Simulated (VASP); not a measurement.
# K4Y4O13 (a cell with a defect) in VASP: single point with PBEsol

Aim: the single point of K4Y4O13 (a cell with a defect) with PBEsol.

Everything below comes from runs of VASP 6.6.1. Logs are shortened: lines on timing, memory, paths and dates and some standing lists are left out, and cuts for length are marked.

## 1. The cell of the first run

The cell holds a defect, 21 atoms: a = 8.995 Å, b = 8.995 Å, c = 4.498 Å, α = 90.00°, β = 90.00°, γ = 90.00°.

## 2. Single point, PBEsol

INCAR reads:

```
SYSTEM = K4Y4O13
PREC = Accurate ; ENCUT = 520
EDIFF = 1E-6 ; ISMEAR = -1
SIGMA = 0.1 ; LREAL = .FALSE.
LASPH = .TRUE. ; NELM = 120
ALGO = Normal ; ISIF = 2
LWAVE = .FALSE. ; LCHARG = .TRUE.
GGA = PS ; LELF = .TRUE.
LVHAR = .TRUE. ; NBANDS = 95
GGA_COMPAT = .FALSE.
```

KPOINTS reads:

```
Automatic mesh
0
G
  2 2 3
  0 0 0
```

POSCAR reads:

```
K4Y4O13
1.0
    8.9950860000      0.0000000000      0.0000000000
    0.0000000000      8.9950860000      0.0000000000
    0.0000000000      0.0000000000      4.4975430000
K Y O
4 4 13
Direct
    0.0000000000      0.0000000000      0.0000000000
    0.0000000000      0.5000000000      0.0000000000
    0.5000000000      0.0000000000      0.0000000000
    0.5000000000      0.5000000000      0.0000000000
    0.2500000000      0.2500000000      0.5000000000
    0.2500000000      0.7500000000      0.5000000000
    0.7500000000      0.2500000000      0.5000000000
    0.7500000000      0.7500000000      0.5000000000
    0.2500000000      0.2500000000      0.0000000000
    0.2500000000      0.0000000000      0.5000000000
    0.0000000000      0.2500000000      0.5000000000
    0.2500000000      0.7500000000      0.0000000000
    0.2500000000      0.5000000000      0.5000000000
    0.0000000000      0.7500000000      0.5000000000
    0.7500000000      0.2500000000      0.0000000000
    0.7500000000      0.0000000000      0.5000000000
    0.5000000000      0.2500000000      0.5000000000
    0.7500000000      0.7500000000      0.0000000000
    0.7500000000      0.5000000000      0.5000000000
    0.5000000000      0.7500000000      0.5000000000
    0.0000000000      0.0000000000      0.5000000000
```

Potentials or basis: VASP PAW PBE potentials, release 64 (K_sv, Y_sv, O).

Command:

```sh
cat potpaw_PBE.64/K_sv/POTCAR potpaw_PBE.64/Y_sv/POTCAR potpaw_PBE.64/O/POTCAR > POTCAR
mpirun -np 1 vasp_std > vasp.out
```

OUTCAR:

```text
SYSTEM = K4Y4O13
   PREC = Accurate
   ENCUT = 520
   EDIFF = 1E-6
   ISMEAR = -1
   LREAL = .FALSE.
   LASPH = .TRUE.
   NELM = 120
   ISIF = 2
   GGA = PS

 ion  position               nearest neighbor table
   1  0.000  0.000  0.000-  21 2.25  21 2.25   7 3.89   8 3.89   5 3.89   5 3.89   6 3.89   7 3.89
                             8 3.89   6 3.89
   2  0.000  0.500  0.000-   5 3.89   6 3.89   7 3.89   8 3.89   5 3.89   6 3.89   7 3.89   8 3.89

   3  0.500  0.000  0.000-   5 3.89   6 3.89   7 3.89   8 3.89   5 3.89   6 3.89   7 3.89   8 3.89

   4  0.500  0.500  0.000-   5 3.89   6 3.89   7 3.89   8 3.89   5 3.89   6 3.89   7 3.89   8 3.89

   5  0.250  0.250  0.500-   9 2.25  10 2.25  11 2.25  13 2.25  17 2.25   9 2.25   3 3.89   4 3.89
                             1 3.89   1 3.89   2 3.89   3 3.89   4 3.89   2 3.89
   6  0.250  0.750  0.500-  10 2.25  12 2.25  13 2.25  14 2.25  20 2.25  12 2.25   3 3.89   4 3.89
                             1 3.89   1 3.89   2 3.89   3 3.89   4 3.89   2 3.89
   7  0.750  0.250  0.500-  11 2.25  15 2.25  16 2.25  17 2.25  19 2.25  15 2.25   3 3.89   4 3.89
                             1 3.89   1 3.89   2 3.89   3 3.89   4 3.89   2 3.89
   8  0.750  0.750  0.500-  14 2.25  16 2.25  18 2.25  19 2.25  20 2.25  18 2.25   3 3.89   4 3.89
                             1 3.89   1 3.89   2 3.89   3 3.89   4 3.89   2 3.89
   9  0.250  0.250  0.000-   5 2.25   5 2.25
  10  0.250  0.000  0.500-   5 2.25   6 2.25
  11  0.000  0.250  0.500-   5 2.25   7 2.25
  12  0.250  0.750  0.000-   6 2.25   6 2.25
  13  0.250  0.500  0.500-   5 2.25   6 2.25
  14  0.000  0.750  0.500-   6 2.25   8 2.25
  15  0.750  0.250  0.000-   7 2.25   7 2.25
  16  0.750  0.000  0.500-   7 2.25   8 2.25
  17  0.500  0.250  0.500-   5 2.25   7 2.25
  18  0.750  0.750  0.000-   8 2.25   8 2.25
  19  0.750  0.500  0.500-   7 2.25   8 2.25
  20  0.500  0.750  0.500-   6 2.25   8 2.25
  21  0.000  0.000  0.500-   1 2.25   1 2.25

  LATTYP: Found a simple tetragonal cell.
 ALAT       =     8.9950860000
 C/A-ratio  =     0.5000000000

  Lattice vectors:

 A1 = (   8.9950860000,   0.0000000000,   0.0000000000)
 A2 = (   0.0000000000,   8.9950860000,   0.0000000000)
 A3 = (   0.0000000000,   0.0000000000,   4.4975430000)

Analysis of symmetry for initial positions (statically):
=====================================================================
 Subroutine PRICEL returns:
 Original cell was already a primitive cell.

 Routine SETGRP: Setting up the symmetry group for a
 simple tetragonal supercell.

 Subroutine GETGRP returns: Found 16 space group operations
 (whereof 16 operations were pure point group operations)
 out of a pool of 16 trial point group operations.

The static configuration has the point symmetry D_4h.

Analysis of symmetry for dynamics (positions and initial velocities):
=====================================================================
 Subroutine PRICEL returns:
 Original cell was already a primitive cell.

 Routine SETGRP: Setting up the symmetry group for a
 simple tetragonal supercell.

 Subroutine GETGRP returns: Found 16 space group operations
 (whereof 16 operations were pure point group operations)
 out of a pool of 16 trial point group operations.

The dynamic configuration has the point symmetry D_4h.

 Subroutine INISYM returns: Found 16 space group operations
 (whereof 16 operations are pure point group operations),
 and found     1 'primitive' translations

----------------------------------------------------------------------------------------

                                     Primitive cell

  volume of cell :     363.9033

  direct lattice vectors                    reciprocal lattice vectors
     8.995086000  0.000000000  0.000000000     0.111171811  0.000000000  0.000000000
     0.000000000  8.995086000  0.000000000     0.000000000  0.111171811  0.000000000
     0.000000000  0.000000000  4.497543000     0.000000000  0.000000000  0.222343622

  length of vectors
     8.995086000  8.995086000  4.497543000     0.111171811  0.111171811  0.222343622

  position of ions in fractional coordinates (direct lattice)
     0.000000000  0.000000000  0.000000000
     0.000000000  0.500000000  0.000000000
     0.500000000  0.000000000  0.000000000
     0.500000000  0.500000000  0.000000000
     0.250000000  0.250000000  0.500000000
     0.250000000  0.750000000  0.500000000
[... 13 lines left out ...]
     0.500000000  0.750000000  0.500000000
     0.000000000  0.000000000  0.500000000

  ion indices of the primitive-cell ions
   primitive index   ion index
                 1           1
                 2           2
                 3           3
                 4           4
                 5           5
                 6           6
[... 13 lines left out ...]
                20          20
                21          21

----------------------------------------------------------------------------------------

 KPOINTS: Automatic mesh

Automatic generation of k-mesh.
 Grid dimensions read from file:
 generate k-points for:    2    2    3

 Generating k-lattice:

  Cartesian coordinates                     Fractional coordinates (reciprocal lattice)
     0.055585905  0.000000000  0.000000000     0.500000000  0.000000000  0.000000000
     0.000000000  0.055585905  0.000000000     0.000000000  0.500000000  0.000000000
     0.000000000  0.000000000  0.074114541     0.000000000  0.000000000  0.333333333

  Length of vectors
     0.055585905  0.055585905  0.074114541

  Shift w.r.t. Gamma in fractional coordinates (k-lattice)
     0.000000000  0.000000000  0.000000000

 Subroutine IBZKPT returns following result:
 ===========================================

 Found      6 irreducible k-points:

 Following reciprocal coordinates:
            Coordinates               Weight
  0.000000  0.000000  0.000000      1.000000
  0.500000  0.000000  0.000000      2.000000
  0.500000  0.500000  0.000000      1.000000
  0.000000  0.000000  0.333333      2.000000
  0.500000  0.000000  0.333333      4.000000
  0.500000  0.500000  0.333333      2.000000
   k-points           NKPTS =      6   k-points in BZ     NKDIM =      6   number of bands    NBANDS=     95
   number of dos      NEDOS =    301   number of ions     NIONS =     21
   total plane-waves  NPLWV = 176400
   dimension x,y,z NGX =    70 NGY =   70 NGZ =   36
   dimension x,y,z NGXF=   140 NGYF=  140 NGZF=   72
   ions per type =               4   4  13
   NGX,Y,Z   is equivalent  to a cutoff of  12.94, 12.94, 13.31 a.u.
   NGXF,Y,Z  is equivalent  to a cutoff of  25.87, 25.87, 26.61 a.u.
 SYSTEM =  K4Y4O13
   PREC   = accura    normal or accurate (medium, high low for compatibility)
   ISTART =      0    job   : 0-new  1-cont  2-samecut
   ICHARG =      2    charge: 1-file 2-atom 10-const
   ISPIN  =      1    spin polarized calculation?
   LNONCOLLINEAR =      F non collinear calculations
   LSORBIT =      F    spin-orbit coupling
   LASPH  =      T    aspherical Exc in radial PAW
   ENCUT  =  520.0 eV  38.22 Ry    6.18 a.u.  16.72 16.72  8.36*2*pi/ulx,y,z
   NELM   =    120;   NELMIN=  2; NELMDL= -5     # of ELM steps
   EDIFF  = 0.1E-05   stopping-criterion for ELM
   LREAL  =      F    real-space projection
   EDIFFG = 0.1E-04   stopping-criterion for IOM
   NSW    =      0    number of steps for IOM
   IBRION =     -1    ionic relax: 0-MD 1-quasi-New 2-CG
   NFREE  =      0    steps in history (QN), initial steepest desc. (CG)
   ISIF   =      2    stress and relaxation
   ISYM   =      2    0-nonsym 1-usesym 2-fastsym
   POTIM  = 0.5000    time-step for ionic-motion
   TEBEG  =    0.0;   TEEND  =   0.0 temperature during run
   PSTRESS=    0.0 pullay stress
   NELECT =     158.0000    total number of electrons
   NUPDOWN=      -1.0000    fix difference up-down
   EMIN   =  10.00;   EMAX   =-10.00  energy-range for DOS
   EFERMI =   0.00;   METHOD = LEGACY
   ISMEAR =    -1;   SIGMA  =   0.10  broadening in eV -4-tet -1-fermi 0-gaus
   EFERMI_NEDOS =   21; number of points for ismear=-14 and -15
   IALGO  =     38    algorithm
   IMIX   =      4    mixing-type and parameters
     AMIX     =   0.40;   BMIX     =  1.00
     AMIX_MAG =   1.60;   BMIX_MAG =  1.00
  volume/ion in A,a.u.               =      17.33       116.94
  Fermi-wavevector in a.u.,A,eV,Ry     =   1.239648  2.342596 20.908457  1.536728
  Thomas-Fermi vector in A             =   2.374123
   LORBIT       =      0    0 simple, 1 ext, 2 COOP (PROOUT), +10 PAW based schemes
   GGA     = PS    functional components
   LHFCALC =     F    Hartree Fock is set to
   AEXX    =    0.0000 exact exchange contribution
   IVDW    =     0    specifies the selected vdW correction
   LEPSILON=     F    determine dielectric tensor
   LRPA    =     F    only Hartree local field effects (RPA)
 non-spin polarized calculation
  energy-cutoff  :      520.00
  volume of cell :      363.90
 maximum number of plane-waves:      9808
 NGX is ok and might be reduce to    70
   NGX = 33   NGY = 33   NGZ = 17

 number of electron     158.0000059 magnetization

 Free energy of the ion-electron system (eV)
  ---------------------------------------------------
  ext. energy  EPLUGINS =         0.00000000
  ---------------------------------------------------
  free energy    TOTEN  =      -134.53688127 eV

  energy without entropy =     -133.60080443  energy(sigma->0) =     -134.06884285

 E-fermi :  -0.8162     XC(G=0):  -9.3403

 val. band max:       -0.8375675146   @ k =   0.5000   0.0000   0.3333
 cond. band min:      -0.7834282373   @ k =   0.5000   0.0000   0.0000
 fundamental gap:      0.0541392773
 Fermi energy:        -0.8161743916

 k-point     1 :       0.0000    0.0000    0.0000
  band No.  band energies     occupation
      1     -39.7346      2.00000
      2     -39.7309      2.00000
      3     -39.7309      2.00000
      4     -39.7272      2.00000
      5     -28.4025      2.00000
      6     -28.4024      2.00000
[... 83 lines left out ...]
     90       5.4046      0.00000
     91       6.5006      0.00000

 k-point     2 :       0.5000    0.0000    0.0000
  band No.  band energies     occupation
      1     -39.7328      2.00000
      2     -39.7327      2.00000
      3     -39.7291      2.00000
      4     -39.7290      2.00000
      5     -28.4024      2.00000
      6     -28.4024      2.00000
[... 459 lines left out ...]
     90       6.6037      0.00000
     91       6.6348      0.00000
 [bands above 91 left out]

------------------------ aborting loop because EDIFF is reached ----------------------------------------

  FORCE on cell =-STRESS in cart. coord.  units (eV):
  Direction    XX          YY          ZZ          XY          YZ          ZX
  --------------------------------------------------------------------------------------
  -------------------------------------------------------------------------------------
  Total      -12.1269674    -12.1269674     -0.7804539     -0.0000000     -0.0000000      0.0000000
  in kB      -53.3920785    -53.3920785     -3.4361479     -0.0000000     -0.0000000      0.0000000
  external PRESSURE =     -36.7401016 kB  Pullay stress =       0.0000000 kB

 VOLUME and BASIS-vectors are now :
 -----------------------------------------------------------------------------
  energy-cutoff  :      520.00
  volume of cell :      363.90
      direct lattice vectors                 reciprocal lattice vectors
     8.995086000  0.000000000  0.000000000     0.111171811  0.000000000  0.000000000
     0.000000000  8.995086000  0.000000000     0.000000000  0.111171811  0.000000000
     0.000000000  0.000000000  4.497543000     0.000000000  0.000000000  0.222343622

 POSITION                                       TOTAL-FORCE (eV/Angst)
 -----------------------------------------------------------------------------------
      0.00000      0.00000      0.00000         0.000000      0.000000      0.000000
      0.00000      4.49754      0.00000         0.000000      0.000000      0.000000
      4.49754      0.00000      0.00000         0.000000      0.000000      0.000000
      4.49754      4.49754      0.00000         0.000000      0.000000      0.000000
      2.24877      2.24877      2.24877         0.249187      0.249187      0.000000
      2.24877      6.74631      2.24877         0.249187     -0.249187      0.000000
[... 13 lines left out ...]
      4.49754      6.74631      2.24877        -0.000000      0.140101      0.000000
      0.00000      0.00000      2.24877         0.000000      0.000000      0.000000
 -----------------------------------------------------------------------------------
    total drift:                                0.000000     -0.000000     -0.000000

  FREE ENERGIE OF THE ION-ELECTRON SYSTEM (eV)
  ---------------------------------------------------
  free  energy   TOTEN  =      -134.5368812692 eV

  energy  without entropy=     -133.6008044279  energy(sigma->0) =     -134.06884285
```

Run time: 8.4 min. Hardware: 1 thread of Intel Xeon Platinum 8259CL at 2.50GHz (Skylake/Cascade Lake), shared host; peak memory 0.52 GiB.

Results:

* Free energy: -134.5369 eV
* Pressure: -3.7 GPa
* Largest force: 0.874 eV/Å
* Band gap on the k mesh: zero (bands 79 and 80 overlap by 0.20 eV)

Forces in eV/Å, atoms in the order of the input:
```
K    0.000  0.000  0.000
K    0.000  0.000  0.000
K    0.000  0.000  0.000
K    0.000  0.000  0.000
Y    0.249  0.249  0.000
Y    0.249 -0.249  0.000
Y   -0.249  0.249  0.000
Y   -0.249 -0.249  0.000
O    0.095  0.095  0.000
O   -0.874  0.000  0.000
O    0.000 -0.874  0.000
O    0.095 -0.095  0.000
O   -0.140  0.000  0.000
O    0.000  0.874  0.000
O   -0.095  0.095  0.000
O    0.874  0.000  0.000
O    0.000 -0.140  0.000
O   -0.095 -0.095  0.000
O    0.140  0.000  0.000
O    0.000  0.140  0.000
O    0.000  0.000  0.000
```

Stress tensor (GPa, compression positive):
```
-5.34  0.00  0.00
 0.00 -5.34  0.00
 0.00  0.00 -0.34
```

Caveat: the k points lie up to 0.47 Å⁻¹ apart; the PAW data sets were made with another functional, which shifts forces and pressure a little.

The gap in the log of VASP goes by the Fermi energy; the results here count the filled bands.